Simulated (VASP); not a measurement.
# GdAl2: structure and properties in VASP, part 4 of 15

What structure does GdAl2 take at this level, and what are its properties? The start is a computed cell from the Materials Project.

VASP 6.6.1, plane waves and PAW; the level of theory is named at each step.

Still holding for the runs below: The k-mesh is coarse for a metal.

So far, largest spin moment in the PAW sphere (μB): step 2 (magnetic order: ferromagnetic) 7.05.

### Step 3. Magnetic order: antiferromagnetic within the cell (continued)

Level of this step: r2SCAN with rVV10, DFT+U (Gd f 5 eV), spin-polarised from an antiferromagnetic start; plane waves and PAW (Gd, Al) (VASP).

OUTCAR, selected parts (step 3):

```text
 Found     10 irreducible k-points:

   k-points           NKPTS =     10   k-points in BZ     NKDIM =     10   number of bands    NBANDS=     33

   NELECT =      48.0000    total number of electrons

atom =   1  type =  1  l = 3

 onsite density matrix

spin component  1

  0.9899 -0.0000  0.0001  0.0000 -0.0000 -0.0000 -0.0000
 -0.0000  0.9896 -0.0000  0.0000  0.0000 -0.0000 -0.0000
  0.0001 -0.0000  0.9899  0.0000  0.0000 -0.0000  0.0000
  0.0000  0.0000  0.0000  0.9900 -0.0000  0.0000  0.0000
 -0.0000  0.0000  0.0000 -0.0000  0.9899 -0.0000 -0.0001
 -0.0000 -0.0000 -0.0000  0.0000 -0.0000  0.9898 -0.0000
 -0.0000 -0.0000  0.0000  0.0000 -0.0001 -0.0000  0.9899

spin component  2

  0.0022  0.0000 -0.0003 -0.0000 -0.0000 -0.0000 -0.0000
  0.0000  0.0007  0.0000 -0.0000 -0.0000 -0.0000  0.0000
 -0.0003  0.0000  0.0023 -0.0000 -0.0000 -0.0000  0.0000
 -0.0000 -0.0000 -0.0000  0.0019 -0.0000 -0.0000 -0.0000
 -0.0000 -0.0000 -0.0000 -0.0000  0.0023 -0.0000  0.0003
 -0.0000 -0.0000 -0.0000 -0.0000 -0.0000  0.0026 -0.0000
 -0.0000  0.0000  0.0000 -0.0000  0.0003 -0.0000  0.0022

 occupancies and eigenvectors

  o =  0.0007  v =  0.0000  0.0000  0.0000  0.0000  0.0000  0.0000  0.0000  0.0000 -1.0000 -0.0000  0.0000 -0.0000  0.0000 -0.0000      0.0000  0.0000  0.0000  0.0000  0.0000  0.0000  0.0000  0.0000  0.0000  0.0000  0.0000  0.0000  0.0000  0.0000
  o =  0.0019  v =  0.0000  0.0000  0.0000  0.0000  0.0000  0.0000  0.0000  0.7906 -0.0000  0.6124  0.0000 -0.0000  0.0000  0.0000      0.0000  0.0000  0.0000  0.0000  0.0000  0.0000  0.0000  0.0000  0.0000  0.0000  0.0000  0.0000  0.0000  0.0000
  o =  0.0019  v =  0.0000  0.0000  0.0000  0.0000  0.0000  0.0000  0.0000 -0.0000 -0.0000 -0.0000  0.0015 -0.6124 -0.0000  0.7906      0.0000  0.0000  0.0000  0.0000  0.0000  0.0000  0.0000  0.0000  0.0000  0.0000  0.0000  0.0000  0.0000  0.0000
  o =  0.0019  v =  0.0000  0.0000  0.0000  0.0000  0.0000  0.0000  0.0000 -0.0000  0.0000 -0.0000  1.0000  0.0009  0.0000 -0.0011      0.0000  0.0000  0.0000  0.0000  0.0000  0.0000  0.0000  0.0000  0.0000  0.0000  0.0000  0.0000  0.0000  0.0000
  o =  0.0026  v =  0.0000  0.0000  0.0000  0.0000  0.0000  0.0000  0.0000  0.6124  0.0000 -0.7906  0.0000 -0.0000  0.0000 -0.0000      0.0000  0.0000  0.0000  0.0000  0.0000  0.0000  0.0000  0.0000  0.0000  0.0000  0.0000  0.0000  0.0000  0.0000
  o =  0.0026  v =  0.0000  0.0000  0.0000  0.0000  0.0000  0.0000  0.0000 -0.0000  0.0000  0.0000 -0.0000 -0.7906 -0.0005 -0.6124      0.0000  0.0000  0.0000  0.0000  0.0000  0.0000  0.0000  0.0000  0.0000  0.0000  0.0000  0.0000  0.0000  0.0000
  o =  0.0026  v =  0.0000  0.0000  0.0000  0.0000  0.0000  0.0000  0.0000 -0.0000  0.0000  0.0000 -0.0000 -0.0004  1.0000 -0.0003      0.0000  0.0000  0.0000  0.0000  0.0000  0.0000  0.0000  0.0000  0.0000  0.0000  0.0000  0.0000  0.0000  0.0000
  o =  0.9896  v =  0.0000 -1.0000 -0.0000  0.0000  0.0000 -0.0000  0.0000  0.0000  0.0000  0.0000  0.0000  0.0000  0.0000  0.0000      0.0000  0.0000  0.0000  0.0000  0.0000  0.0000  0.0000  0.0000  0.0000  0.0000  0.0000  0.0000  0.0000  0.0000
  o =  0.9898  v =  0.0000 -0.0000  0.0000  0.0000  0.0141  0.9998  0.0109  0.0000  0.0000  0.0000  0.0000  0.0000  0.0000  0.0000      0.0000  0.0000  0.0000  0.0000  0.0000  0.0000  0.0000  0.0000  0.0000  0.0000  0.0000  0.0000  0.0000  0.0000
  o =  0.9898  v =  0.0000  0.0000  0.0000  0.0000  0.7904 -0.0178  0.6123  0.0000  0.0000  0.0000  0.0000  0.0000  0.0000  0.0000      0.0000  0.0000  0.0000  0.0000  0.0000  0.0000  0.0000  0.0000  0.0000  0.0000  0.0000  0.0000  0.0000  0.0000
  o =  0.9898  v =  0.6124  0.0000 -0.7906 -0.0000  0.0000  0.0000  0.0000  0.0000  0.0000  0.0000  0.0000  0.0000  0.0000  0.0000      0.0000  0.0000  0.0000  0.0000  0.0000  0.0000  0.0000  0.0000  0.0000  0.0000  0.0000  0.0000  0.0000  0.0000
  o =  0.9900  v =  0.0000 -0.0000 -0.0000  0.0061  0.6124  0.0000 -0.7906  0.0000  0.0000  0.0000  0.0000  0.0000  0.0000  0.0000      0.0000  0.0000  0.0000  0.0000  0.0000  0.0000  0.0000  0.0000  0.0000  0.0000  0.0000  0.0000  0.0000  0.0000
  o =  0.9900  v = -0.7906  0.0000 -0.6124 -0.0000  0.0000  0.0000  0.0000  0.0000  0.0000  0.0000  0.0000  0.0000  0.0000  0.0000      0.0000  0.0000  0.0000  0.0000  0.0000  0.0000  0.0000  0.0000  0.0000  0.0000  0.0000  0.0000  0.0000  0.0000
  o =  0.9900  v =  0.0000 -0.0000  0.0000 -1.0000  0.0038  0.0000 -0.0048  0.0000  0.0000  0.0000  0.0000  0.0000  0.0000  0.0000      0.0000  0.0000  0.0000  0.0000  0.0000  0.0000  0.0000  0.0000  0.0000  0.0000  0.0000  0.0000  0.0000  0.0000

atom =   2  type =  1  l = 3

 onsite density matrix

spin component  1

  0.0022  0.0000 -0.0003  0.0000 -0.0000  0.0000 -0.0000
  0.0000  0.0007  0.0000 -0.0000 -0.0000  0.0000  0.0000
 -0.0003  0.0000  0.0023 -0.0000 -0.0000 -0.0000  0.0000
  0.0000 -0.0000 -0.0000  0.0019 -0.0000 -0.0000 -0.0000
 -0.0000 -0.0000 -0.0000 -0.0000  0.0023 -0.0000  0.0003
  0.0000  0.0000 -0.0000 -0.0000 -0.0000  0.0026  0.0000
 -0.0000  0.0000  0.0000 -0.0000  0.0003  0.0000  0.0022

spin component  2

  0.9899 -0.0000  0.0001 -0.0000 -0.0000 -0.0000 -0.0000
 -0.0000  0.9896 -0.0000  0.0000  0.0000 -0.0000 -0.0000
  0.0001 -0.0000  0.9899  0.0000  0.0000 -0.0000  0.0000
 -0.0000  0.0000  0.0000  0.9900 -0.0000 -0.0000  0.0000
[...]
o =  0.0026  v =  0.6124 -0.0000 -0.7906  0.0000  0.0001  0.0001  0.0000  0.0000  0.0000  0.0000  0.0000  0.0000  0.0000  0.0000      0.0000  0.0000  0.0000  0.0000  0.0000  0.0000  0.0000  0.0000  0.0000  0.0000  0.0000  0.0000  0.0000  0.0000
  o =  0.0026  v = -0.0000  0.0000  0.0001 -0.0000  0.7906  0.0000  0.6124  0.0000  0.0000  0.0000  0.0000  0.0000  0.0000  0.0000      0.0000  0.0000  0.0000  0.0000  0.0000  0.0000  0.0000  0.0000  0.0000  0.0000  0.0000  0.0000  0.0000  0.0000
  o =  0.9896  v =  0.0000  0.0000  0.0000  0.0000  0.0000  0.0000  0.0000  0.0000 -1.0000 -0.0000 -0.0000 -0.0000  0.0000 -0.0000      0.0000  0.0000  0.0000  0.0000  0.0000  0.0000  0.0000  0.0000  0.0000  0.0000  0.0000  0.0000  0.0000  0.0000
  o =  0.9898  v =  0.0000  0.0000  0.0000  0.0000  0.0000  0.0000  0.0000 -0.0000  0.0000  0.0000 -0.0000 -0.7900 -0.0367 -0.6120      0.0000  0.0000  0.0000  0.0000  0.0000  0.0000  0.0000  0.0000  0.0000  0.0000  0.0000  0.0000  0.0000  0.0000
  o =  0.9898  v =  0.0000  0.0000  0.0000  0.0000  0.0000  0.0000  0.0000 -0.6124 -0.0000  0.7906 -0.0000  0.0000  0.0001  0.0000      0.0000  0.0000  0.0000  0.0000  0.0000  0.0000  0.0000  0.0000  0.0000  0.0000  0.0000  0.0000  0.0000  0.0000
  o =  0.9898  v =  0.0000  0.0000  0.0000  0.0000  0.0000  0.0000  0.0000  0.0000  0.0000 -0.0001 -0.0000 -0.0290  0.9993 -0.0225      0.0000  0.0000  0.0000  0.0000  0.0000  0.0000  0.0000  0.0000  0.0000  0.0000  0.0000  0.0000  0.0000  0.0000
  o =  0.9900  v =  0.0000  0.0000  0.0000  0.0000  0.0000  0.0000  0.0000 -0.0000 -0.0000 -0.0000  0.0065 -0.6124 -0.0000  0.7906      0.0000  0.0000  0.0000  0.0000  0.0000  0.0000  0.0000  0.0000  0.0000  0.0000  0.0000  0.0000  0.0000  0.0000
  o =  0.9900  v =  0.0000  0.0000  0.0000  0.0000  0.0000  0.0000  0.0000  0.7906 -0.0000  0.6124  0.0000 -0.0000 -0.0000  0.0000      0.0000  0.0000  0.0000  0.0000  0.0000  0.0000  0.0000  0.0000  0.0000  0.0000  0.0000  0.0000  0.0000  0.0000
  o =  0.9900  v =  0.0000  0.0000  0.0000  0.0000  0.0000  0.0000  0.0000 -0.0000 -0.0000 -0.0000  1.0000  0.0040  0.0000 -0.0051      0.0000  0.0000  0.0000  0.0000  0.0000  0.0000  0.0000  0.0000  0.0000  0.0000  0.0000  0.0000  0.0000  0.0000

 E-fermi :   5.8169

 spin component 1
 k-point     1 :       0.0000    0.0000    0.0000
  band No.  band energies     occupation
    ...
     21       3.3206      1.00000
     22       3.3206      1.00000
     23       3.3206      1.00000
     24       3.5064      1.00000
     25       3.5064      1.00000
     26       6.6649     -0.00000
     27       8.7806     -0.00000
     28       8.7806     -0.00000
     29       8.7806     -0.00000
     30      10.0944      0.00000
    ...

 k-point     2 :       0.2000    0.0000    0.0000
  band No.  band energies     occupation
    ...
     21       3.5456      1.00000
     22       3.5456      1.00000
     23       4.5276      1.00000
     24       4.5276      1.00000
     25       4.7664      1.00000
     26       7.4931     -0.00000
     27       8.0285     -0.00000
     28       8.6954     -0.00000
     29       8.6954     -0.00000
     30       9.3169     -0.00000
    ...

 k-point     3 :       0.4000    0.0000    0.0000
  band No.  band energies     occupation
    ...
     21       3.9345      1.00000
     22       3.9346      1.00000
     23       5.5992      1.03203
     24       5.5992      1.03203
     25       5.7748      0.67386
     26       7.4852     -0.00000
     27       8.0350     -0.00000
     28       8.0350     -0.00000
     29       8.9673     -0.00000
     30       8.9673     -0.00000
    ...

 k-point     4 :       0.2000    0.2000    0.0000
  band No.  band energies     occupation
    ...
     21       3.1592      1.00000
     22       3.8655      1.00000
     23       4.5084      1.00000
     24       4.5084      1.00000
     25       5.1380      1.00001
     26       7.8450     -0.00000
     27       8.3557     -0.00000
     28       8.4460     -0.00000
     29       8.4460     -0.00000
     30       8.8147     -0.00000
    ...

  Total       -0.2924624     -0.2924624     -0.2924624      0.0000000      0.0000000      0.0000000
  in kB       -3.8241657     -3.8241657     -3.8241657      0.0000000      0.0000000      0.0000000
  external PRESSURE =      -3.8241657 kB  Pullay stress =       0.0000000 kB

 POSITION                                       TOTAL-FORCE (eV/Angst)
 -----------------------------------------------------------------------------------
      3.94219      3.94219      3.94219         0.000000      0.000000      0.000000
      5.91329      5.91329      5.91329        -0.000000     -0.000000     -0.000000
      0.98555      0.98555      0.98555        -0.000000     -0.000000     -0.000000
      0.98555      2.95665      2.95665        -0.000000     -0.000000     -0.000000
      2.95665      0.98555      2.95665        -0.000000     -0.000000     -0.000000
      2.95665      2.95665      0.98555        -0.000000     -0.000000     -0.000000
 -----------------------------------------------------------------------------------
    total drift:                               -0.000000     -0.000000      0.000000

  FREE ENERGIE OF THE ION-ELECTRON SYSTEM (eV)
  ---------------------------------------------------
  free  energy   TOTEN  =      -110.6406606331 eV

  energy  without entropy=     -110.6320811670  energy(sigma->0) =     -110.63780081

 total charge
# of ion       s       p       d       f       tot
--------------------------------------------------
    1        2.043   5.629   0.628   6.937  15.238
    2        2.043   5.629   0.628   6.937  15.238
    3        0.410   0.401   0.000   0.000   0.812
    4        0.410   0.401   0.000   0.000   0.812
    5        0.410   0.401   0.000   0.000   0.812
    6        0.410   0.401   0.000   0.000   0.812
--------------------------------------------------
tot          5.727  12.864   1.256  13.875  33.722

 magnetization (x)
# of ion       s       p       d       f       tot
--------------------------------------------------
    1       -0.004  -0.127   0.178   6.910   6.958
    2        0.004   0.127  -0.178  -6.910  -6.958
    3        0.000   0.000   0.000   0.000   0.000
    4        0.000   0.000   0.000   0.000   0.000
    5        0.000   0.000   0.000   0.000   0.000
    6        0.000   0.000   0.000   0.000   0.000
--------------------------------------------------
tot          0.000   0.000   0.000  -0.000  -0.000

[... 8 parts as in an earlier step ...]

[... 4 further parts left out ...]
```

Numbers from this step:

```
electronic steps        : 22
bands                   : 33
free energy (TOTEN)     : -110.6407 eV
energy at zero smearing : -110.6378 eV
Fermi energy            : 5.817 eV
pressure                : -0.3824 GPa
```

Spin moment in the PAW sphere by atom:

```
atom  spin moment in the PAW sphere (μB)
 Gd1                                6.96
 Gd2                               -6.96
 Al3                                0.00
 Al4                                0.00
 Al5                                0.00
 Al6                                0.00
```

The energy lies +26.5 meV an atom from the first pattern. The run ends antiferromagnetic with a largest moment of 6.96 μB, and the mesh shows no gap.

Measured cost of this study's runs, whether or not they are used above (VASP, r2SCAN+U+rVV10, spin-polarised, GdAl2, cutoff 450 eV), all on 8 MPI ranks of Intel Xeon 6975P-C (Granite Rapids), shared host:

| run | atoms | k-mesh | runs | wall time |
| --- | --- | --- | --- | --- |
| SCF | 6 | 5×5×5 | 2 | 2.2 to 2.5 min each |
| SCF | 12 | 5×5×5 | 1 | 12 min |
| SCF | 12 | 4×4×3 | 1 | 5.5 min |
| cell relaxation | 6 | 4×4×4 | 1 | 4.6 min |
| SCF | 6 | 4×4×4 | 1 | 47 s |
| SCF and bands | 6 | 4×4×4 | 1 | 7.1 min |
| SCF and DOS | 6 | 6×6×6 | 1 | 2.2 min |
| SCF and field gradients | 6 | 4×4×4 | 1 | 2.1 min |

(Continued in part 5 of 15.)

[Lines on the potential files, build, host, timing and source positions are cut from VASP's logs without a mark.]

[Logs are printed without paths, hosts, clocks, repeated set-up lines and the standing remarks that a program may print on its own settings, such as how far it seeks lower states.]

[Hosts, paths, dates, database ids (printed as entryN), source tags and the programs' standing remarks are cut or masked in the printed files.]

[A measured line is paired with the nearest computed mode of its activity, which favours agreement.]

[In band tables of VASP the shares of atoms and orbitals are scaled to a sum of 1 inside the atoms' spheres.]
